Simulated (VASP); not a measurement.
## ZrSe3 with PBEsol: from relaxation to properties

Wanted: the relaxed cell of ZrSe3 and its properties. The steps: full relaxation (PBEsol), second relaxation, single point with fields (PBEsol), bands along the symmetry lines (PBEsol), density of states (PBEsol), vibrations at Γ (PBEsol), volume scan with PBEsol and fit for PBEsol. The start is a cell from a database of measured crystal structures.

Program: VASP 6.6.1. Level of theory: PBEsol; plane waves and PAW (Zr_sv, Se). Results are calculated unless marked as measured.

### Step 1. Set-up

Before any relaxation, the start is as follows. It takes space group P2_1/m (No. 11, monoclinic). The conventional cell has a = 5.411 Å, b = 3.749 Å, c = 9.444 Å, α = 90.00°, β = 97.48°, γ = 90.00°. Nearest to Zr lie 8 Se at 2.72 to 2.87 Å. Nearest to Se lie 4 Zr at 2.72 to 2.87 Å. Nearest to Se lie 1 Se at 2.34 Å and 2 Zr at 2.73 Å. Se has 1 Se at 2.34 Å and 2 Zr at 2.74 Å nearest. Farther neighbours and most contacts between anions are not listed.

As a file:

```xyz
8
Lattice="5.4109 0.0000 0.0000 0.0000 3.7488 0.0000 -1.2294 0.0000 9.3636" Properties=species:S:1:pos:R:3 pbc="T T T"
Zr    0.7356    0.9372    6.1425
Zr    3.4459    2.8116    3.2211
Se    3.4420    0.9372    5.1875
Se    0.7395    2.8116    4.1762
Se    2.2535    0.9372    1.6293
Se    1.9280    2.8116    7.7344
Se    4.5971    0.9372    1.5825
Se   -0.4156    2.8116    7.7812
```

### Step 2. Full relaxation (PBEsol)

Properties are meant for the cell that this level of theory prefers, so cell and atoms are relaxed first (ISIF = 3) until forces and stress are small; EDIFFG sets the threshold. PBEsol restores the gradient expansion of exchange and is tuned for the cells of solids.

Input file INCAR:

```
SYSTEM = ZrSe3
PREC = Accurate
ENCUT = 400
EDIFF = 1E-06
NELM = 100
ISMEAR = 0
SIGMA = 0.05
LREAL = .FALSE.
ALGO = Normal
GGA = PS
NBANDS = 38
LASPH = .TRUE.
LORBIT = 11
LWAVE = .FALSE.
LCHARG = .FALSE.
KPAR = 4
IBRION = 2
NSW = 60
ISIF = 3
EDIFFG = -0.01
```

Input file POSCAR:

```
ZrSe3
1.0
    5.4109000000      0.0000000000      0.0000000000
    0.0000000000      3.7488000000      0.0000000000
   -1.2294209091      0.0000000000      9.3636349901
Zr Se
2 6
Direct
    0.2850000000      0.2500000000      0.6560000000
    0.7150000000      0.7500000000      0.3440000000
    0.7620000000      0.2500000000      0.5540000000
    0.2380000000      0.7500000000      0.4460000000
    0.4560000000      0.2500000000      0.1740000000
    0.5440000000      0.7500000000      0.8260000000
    0.8880000000      0.2500000000      0.1690000000
    0.1120000000      0.7500000000      0.8310000000
```

Input file KPOINTS:

```
Automatic mesh
0
Gamma
4 5 2
0 0 0
```

PAW data sets: Zr_sv and Se (PBE family, release 64).

The run is started by

```console
$ mpirun -np 4 vasp_std
```

Log:

```text
[banner, memory and clock lines left out]
running    4 mpi-ranks, on    1 nodes
 distrk:  each k-point on    1 cores,    4 groups
 distr:  one band on    1 cores,    1 groups

 POSCAR found type information on POSCAR ZrSe
 POSCAR found :  2 types and       8 ions
|                                                                             |
|               ----> ADVICE to this user running VASP <----                  |
|                                                                             |
|     You enforced a specific xc type in the INCAR file but a different       |
|     [... a line on the potential file left out ...]
|     I HOPE YOU KNOW WHAT YOU ARE DOING!                                     |
|                                                                             |

 LDA part: xc-table for (Slater+PW92), standard interpolation
 POSCAR, INCAR and KPOINTS ok, starting setup
 FFT: planning ... GRIDC
 FFT: planning ... GRID_SOFT
 FFT: planning ... GRID
 WAVECAR not read
 entering main loop
       N       E                     dE             d eps       ncg     rms          rms(c)
DAV:   1     0.406049743457E+03    0.40605E+03   -0.24648E+04  1368   0.117E+03
DAV:   2    -0.159207878114E+02   -0.42197E+03   -0.41169E+03  1704   0.301E+02
DAV:   3    -0.501147401126E+02   -0.34194E+02   -0.33819E+02  1972   0.759E+01
DAV:   4    -0.525333724529E+02   -0.24186E+01   -0.24132E+01  2208   0.167E+01
DAV:   5    -0.526350053212E+02   -0.10163E+00   -0.10162E+00  1860   0.248E+00    0.208E+01
DAV:   6    -0.501216249321E+02    0.25134E+01   -0.81796E+00  1608   0.118E+01    0.870E+00
DAV:   7    -0.499327951317E+02    0.18883E+00   -0.11571E+00  2064   0.430E+00    0.353E+00
DAV:   8    -0.499233192462E+02    0.94759E-02   -0.19193E-01  1678   0.180E+00    0.832E-01
DAV:   9    -0.499200885989E+02    0.32306E-02   -0.23686E-02  1880   0.714E-01    0.335E-01
DAV:  10    -0.499202361440E+02   -0.14755E-03   -0.48383E-03  1806   0.321E-01    0.135E-01
DAV:  11    -0.499201924132E+02    0.43731E-04   -0.53591E-04  1776   0.858E-02    0.589E-02
DAV:  12    -0.499202233245E+02   -0.30911E-04   -0.10054E-04  1636   0.514E-02    0.212E-02
DAV:  13    -0.499202239468E+02   -0.62227E-06   -0.71772E-06  1744   0.118E-02
   1 F= -.49920224E+02 E0= -.49920224E+02  d E =-.499202E+02
 curvature:   0.00 expect dE= 0.000E+00 dE for cont linesearch  0.000E+00
 trial: gam= 0.00000 g(F)=  0.200E-01 g(S)=  0.360E-02 ort = 0.000E+00 (trialstep = 0.100E+01)
 search vector abs. value=  0.236E-01
 bond charge predicted
       N       E                     dE             d eps       ncg     rms          rms(c)
DAV:   1    -0.499386876170E+02   -0.18464E-01   -0.14494E+00  1368   0.599E+00    0.815E-01
DAV:   2    -0.499362256783E+02    0.24619E-02   -0.75146E-02  1724   0.123E+00    0.315E-01
DAV:   3    -0.499333484722E+02    0.28772E-02   -0.62413E-03  1796   0.415E-01    0.135E-01
DAV:   4    -0.499331089751E+02    0.23950E-03   -0.99791E-04  2138   0.121E-01    0.897E-02
DAV:   5    -0.499331010682E+02    0.79069E-05   -0.17573E-04  2218   0.551E-02    0.424E-02
DAV:   6    -0.499331132666E+02   -0.12198E-04   -0.42433E-05  2162   0.267E-02    0.615E-03
DAV:   7    -0.499331143630E+02   -0.10964E-05   -0.20106E-06  1300   0.672E-03    0.212E-03
DAV:   8    -0.499331144435E+02   -0.80554E-07   -0.26615E-07   954   0.270E-03
   2 F= -.49933114E+02 E0= -.49933005E+02  d E =-.128905E-01
[... from here on, the cycles between the ionic steps are left out ...]
   3 F= -.49933345E+02 E0= -.49933123E+02  d E =-.131207E-01
   4 F= -.49937952E+02 E0= -.49937185E+02  d E =-.460701E-02
   5 F= -.49938606E+02 E0= -.49937993E+02  d E =-.526158E-02
   6 F= -.49939761E+02 E0= -.49938942E+02  d E =-.115467E-02
   7 F= -.49939835E+02 E0= -.49939056E+02  d E =-.122893E-02
   8 F= -.49939916E+02 E0= -.49939092E+02  d E =-.813180E-04
   9 F= -.49939917E+02 E0= -.49939090E+02  d E =-.815186E-04
  10 F= -.49939960E+02 E0= -.49939112E+02  d E =-.431495E-04
  11 F= -.49939961E+02 E0= -.49939115E+02  d E =-.442365E-04
  12 F= -.49939960E+02 E0= -.49939118E+02  d E =-.429071E-04
 curvature:  -0.59 expect dE=-0.282E-04 dE for cont linesearch -0.292E-06
 trial: gam= 0.37089 g(F)=  0.149E-04 g(S)=  0.329E-04 ort = 0.894E-05 (trialstep = 0.907E+00)
 search vector abs. value=  0.767E-04
 bond charge predicted
       N       E                     dE             d eps       ncg     rms          rms(c)
DAV:   1    -0.499400426782E+02   -0.82876E-04   -0.67340E-03  1368   0.466E-01    0.445E-02
DAV:   2    -0.499400121703E+02    0.30508E-04   -0.23332E-04  1596   0.800E-02    0.208E-02
DAV:   3    -0.499399957707E+02    0.16400E-04   -0.39397E-05  1860   0.307E-02    0.774E-03
DAV:   4    -0.499399951075E+02    0.66329E-06   -0.35826E-06  1632   0.790E-03
  13 F= -.49939995E+02 E0= -.49939133E+02  d E =-.355220E-04
 trial-energy change:   -0.000036  1 .order   -0.000038   -0.000046   -0.000030
 step:   2.5602(harm=  2.5602)  dis= 0.00176  next Energy=   -49.940025 (dE=-0.655E-04)
 reached required accuracy - stopping structural energy minimisation
```

Run time: 2.5 min. Hardware: 4 MPI ranks of AMD EPYC 7R32 (Zen 2), shared host; peak memory 1 GiB; 9.9 min of CPU time.

Lines that name or quote the potential files are left out of all logs, and their timing lines are given in words.

OUTCAR, selected parts (step 2):

```text
ion  position               nearest neighbor table
   1  0.285  0.250  0.656-   4 2.72   4 2.72   6 2.73   6 2.73   8 2.74   8 2.74   3 2.87   3 2.87

  LATTYP: Found a simple monoclinic cell.
 ALAT       =     5.4109000000
 B/A-ratio  =     0.6928237447
 C/A-ratio  =     1.7453658356
 COS(beta)  =    -0.1301801047

 Subroutine GETGRP returns: Found  4 space group operations
 (whereof  2 operations were pure point group operations)

The static configuration has the point symmetry S_2 .
 The point group associated with its full space group is C_2h.

 Found     18 irreducible k-points:

   k-points           NKPTS =     18   k-points in BZ     NKDIM =     18   number of bands    NBANDS=     38

   dimension x,y,z NGX =    36 NGY =   24 NGZ =   64
   dimension x,y,z NGXF=    72 NGYF=   48 NGZF=  128

   ENCUT  =  400.0 eV  29.40 Ry    5.42 a.u.   8.82  6.11 15.40*2*pi/ulx,y,z

   NELECT =      60.0000    total number of electrons

 k-points in reciprocal lattice and weights: Automatic mesh
   0.00000000  0.00000000  0.00000000       0.025
   0.25000000  0.00000000  0.00000000       0.050
   0.50000000  0.00000000  0.00000000       0.025
   0.00000000  0.20000000  0.00000000       0.050
   0.25000000  0.20000000  0.00000000       0.100
   0.50000000  0.20000000  0.00000000       0.050
   0.00000000  0.40000000  0.00000000       0.050
   0.25000000  0.40000000  0.00000000       0.100
   0.50000000  0.40000000  0.00000000       0.050
[...]
0.25000000  0.40000000  0.50000000       0.100
   0.50000000  0.40000000  0.50000000       0.050

 average (electrostatic) potential at core
       1 -78.9101       2 -78.9101       3 -52.6883       4 -52.6883       5 -53.4642
       6 -53.4642       7 -53.4474       8 -53.4474

 E-fermi :   4.8929

 k-point     1 :       0.0000    0.0000    0.0000
  band No.  band energies     occupation
    ...
     26       4.0387      2.00000
     27       4.0822      2.00000
     28       4.1556      2.00000
     29       4.6284      2.00000
     30       4.8803      1.27819
     31       5.4762      0.00000
     32       5.8303      0.00000
     33       7.5017      0.00000
     34       7.6784      0.00000
     35       7.9062      0.00000
    ...

 k-point     2 :       0.2500    0.0000    0.0000
  band No.  band energies     occupation
    ...
     26       3.6046      2.00000
     27       4.1993      2.00000
     28       4.2560      2.00000
     29       4.4084      2.00000
     30       4.7846      1.99781
     31       5.6654      0.00000
     32       5.9115      0.00000
     33       6.5969      0.00000
     34       6.8649      0.00000
     35       7.1948      0.00000
    ...

 k-point     3 :       0.5000    0.0000    0.0000
  band No.  band energies     occupation
    ...
     26       3.0628      2.00000
     27       3.7138      2.00000
     28       4.0862      2.00000
     29       4.4341      2.00000
     30       4.5018      2.00000
     31       4.9979      0.00298
     32       5.2776      0.00000
     33       5.9466      0.00000
     34       6.0691      0.00000
     35       6.8470      0.00000
    ...

  Total       -0.0023092      0.0088866      0.0398989      0.0000000      0.0000000      0.0077648
  in kB       -0.0197412      0.0759714      0.3410972      0.0000000      0.0000000      0.0663817
  external PRESSURE =       0.1324425 kB  Pullay stress =       0.0000000 kB

  energy-cutoff  :      400.00
  volume of cell :      187.41
      direct lattice vectors                 reciprocal lattice vectors
     5.377061594  0.000000000  0.001421360     0.185968770  0.000000000  0.024250470
     0.000000000  3.727522936  0.000000000     0.000000000  0.268274674  0.000000000
    -1.219252547  0.000000000  9.350041326    -0.000028270  0.000000000  0.106947712

 POSITION                                       TOTAL-FORCE (eV/Angst)
 -----------------------------------------------------------------------------------
      0.73400      0.93188      6.14563        -0.000980      0.000000      0.005010
      3.42380      2.79564      3.20584         0.000980      0.000000     -0.005010
      3.42518      0.93188      5.20070         0.000859      0.000000     -0.004736
      0.73263      2.79564      4.15076        -0.000859     -0.000000      0.004736
      2.21471      0.93188      1.63598        -0.001894      0.000000      0.002426
      1.94310      2.79564      7.71548         0.001894      0.000000     -0.002426
      4.59564      0.93188      1.58828         0.004970      0.000000     -0.000606
     -0.43783      2.79564      7.76318        -0.004970     -0.000000      0.000606
 -----------------------------------------------------------------------------------
    total drift:                               -0.000000      0.000000      0.000000

  FREE ENERGIE OF THE ION-ELECTRON SYSTEM (eV)
  ---------------------------------------------------
  free  energy   TOTEN  =       -49.9399951075 eV

  energy  without entropy=      -49.9382705980  energy(sigma->0) =      -49.93913285

 reached required accuracy - stopping structural energy minimisation

 total charge
# of ion       s       p       d       tot
------------------------------------------
    1        2.155   5.992   1.561   9.707
    2        2.155   5.992   1.561   9.707
    3        1.446   2.412   0.032   3.890
    4        1.446   2.412   0.032   3.890
    5        1.490   2.284   0.049   3.823
    6        1.490   2.284   0.049   3.823
    7        1.491   2.278   0.048   3.817
    8        1.491   2.278   0.048   3.817
--------------------------------------------------
tot         13.164  25.932   3.380  42.476

[... 3 further parts left out ...]
```

The gap is read on the k-mesh alone, so it is an upper bound where the band edges lie off the mesh. The bonds form layers, held to each other by dispersion, which PBEsol lacks, so the spacing between them is unreliable. The gap is under twice the smearing width, so the edge states are partly filled and the run can't tell a small gap from a semimetal. The PAW data sets were made with PBE, which is usual practice but a small mismatch for other functionals. The run keeps the 4 symmetry operations of its start, so it cannot find a distortion of lower symmetry.

Relaxation path:

| step | energy less that of the first step (eV) | largest force (eV/Å) | pressure (GPa) | volume (Å³) |
| --- | --- | --- | --- | --- |
| 1 | 0.0000 | 0.2951 | -0.20 | 189.94 |
| 2 | -0.0129 | 0.1308 | -0.41 | 189.12 |
| 3 | -0.0131 | 0.1262 | -0.44 | 188.99 |
| 4 | -0.0177 | 0.1072 | 0.48 | 186.68 |
| 5 | -0.0184 | 0.0643 | 0.24 | 187.28 |
| 6 | -0.0195 | 0.0404 | -0.06 | 187.58 |
| 7 | -0.0196 | 0.0239 | -0.01 | 187.52 |
| 8 | -0.0197 | 0.0113 | -0.04 | 187.50 |
| 9 | -0.0197 | 0.0122 | -0.04 | 187.50 |
| 10 | -0.0197 | 0.0109 | 0.04 | 187.34 |
| 11 | -0.0197 | 0.0110 | 0.05 | 187.35 |
| 12 | -0.0197 | 0.0112 | 0.03 | 187.37 |
| 13 | -0.0198 | 0.0051 | 0.01 | 187.41 |

| cell as run | before | after | change |
| --- | --- | --- | --- |
| a (Å) | 5.411 | 5.377 | -0.6 % |
| b (Å) | 3.749 | 3.728 | -0.6 % |
| c (Å) | 9.444 | 9.429 | -0.2 % |
| β (°) | 97.48 | 97.41 | -0.1 % |
| volume (Å³/atom) | 23.74 | 23.43 | -1.3 % |

The atoms that moved most (Å, as changes of fractional coordinates times the final cell):

| atom | dx | dy | dz | length |
| --- | --- | --- | --- | --- |
| Se7 | 0.027 | 0.000 | 0.007 | 0.028 |
| Se8 | -0.027 | 0.000 | -0.007 | 0.028 |
| Se5 | -0.025 | 0.000 | 0.008 | 0.026 |
| Se6 | 0.025 | 0.000 | -0.008 | 0.026 |
| Se4 | -0.003 | 0.000 | -0.020 | 0.020 |
| Se3 | 0.003 | 0.000 | 0.020 | 0.020 |
| Zr1 | 0.001 | 0.000 | 0.012 | 0.012 |
| Zr2 | -0.001 | 0.000 | -0.012 | 0.012 |

The relaxed structure:

```
Zr Se
1.0
     5.37706    0.00000    0.00142
     0.00000    3.72752    0.00000
    -1.21925    0.00000    9.35004
Zr Se
2 6
Cartesian
  0.7340 0.9319 6.1456
  3.4238 2.7956 3.2058
  3.4252 0.9319 5.2007
  0.7326 2.7956 4.1508
  2.2147 0.9319 1.6360
  1.9431 2.7956 7.7155
  4.5956 0.9319 1.5883
  -0.4378 2.7956 7.7632
```

Numbers from this step:

```yaml
electrons: 60
bands: 38
irreducible_k_points: 18
symmetry_operations: 4
free_energy_toten: -49.94 eV
energy_at_zero_smearing: -49.94 eV
fermi_energy: 4.893 eV
pressure: 0.01324 GPa
metallic: no
valence_top_at_k: 0, 0, 0
conduction_bottom_at_k: 0.5, 0.2, 0
least_direct_gap_at_k: 0, 0, 0.5
scf_cycles_over_all_ionic_steps: 77
gap_on_the_k_mesh: 0.04720 eV
least_direct_gap_on_the_k_mesh: 0.4739 eV
```

It ends with a largest force of 0.005 eV/Å and a pressure of 0.01 GPa. The volume lies -1.3 % from that of the database's start, which holds the thermal and zero-point expansion of its experiment.

(Continued in part 2 of 7.)

[Lines on the potential files, build, host, timing and source positions are cut from VASP's logs without a mark.]

[Logs are printed without paths, hosts, clocks, repeated set-up lines and the standing remarks that a program may print on its own settings, such as how far it seeks lower states.]

[Hosts, paths, dates, database ids (printed as entryN), source tags and the programs' standing remarks are cut or masked in the printed files.]

[A measured line is paired with the nearest computed mode of its activity, which favours agreement.]

[In band tables of VASP the shares of atoms and orbitals are scaled to a sum of 1 inside the atoms' spheres.]
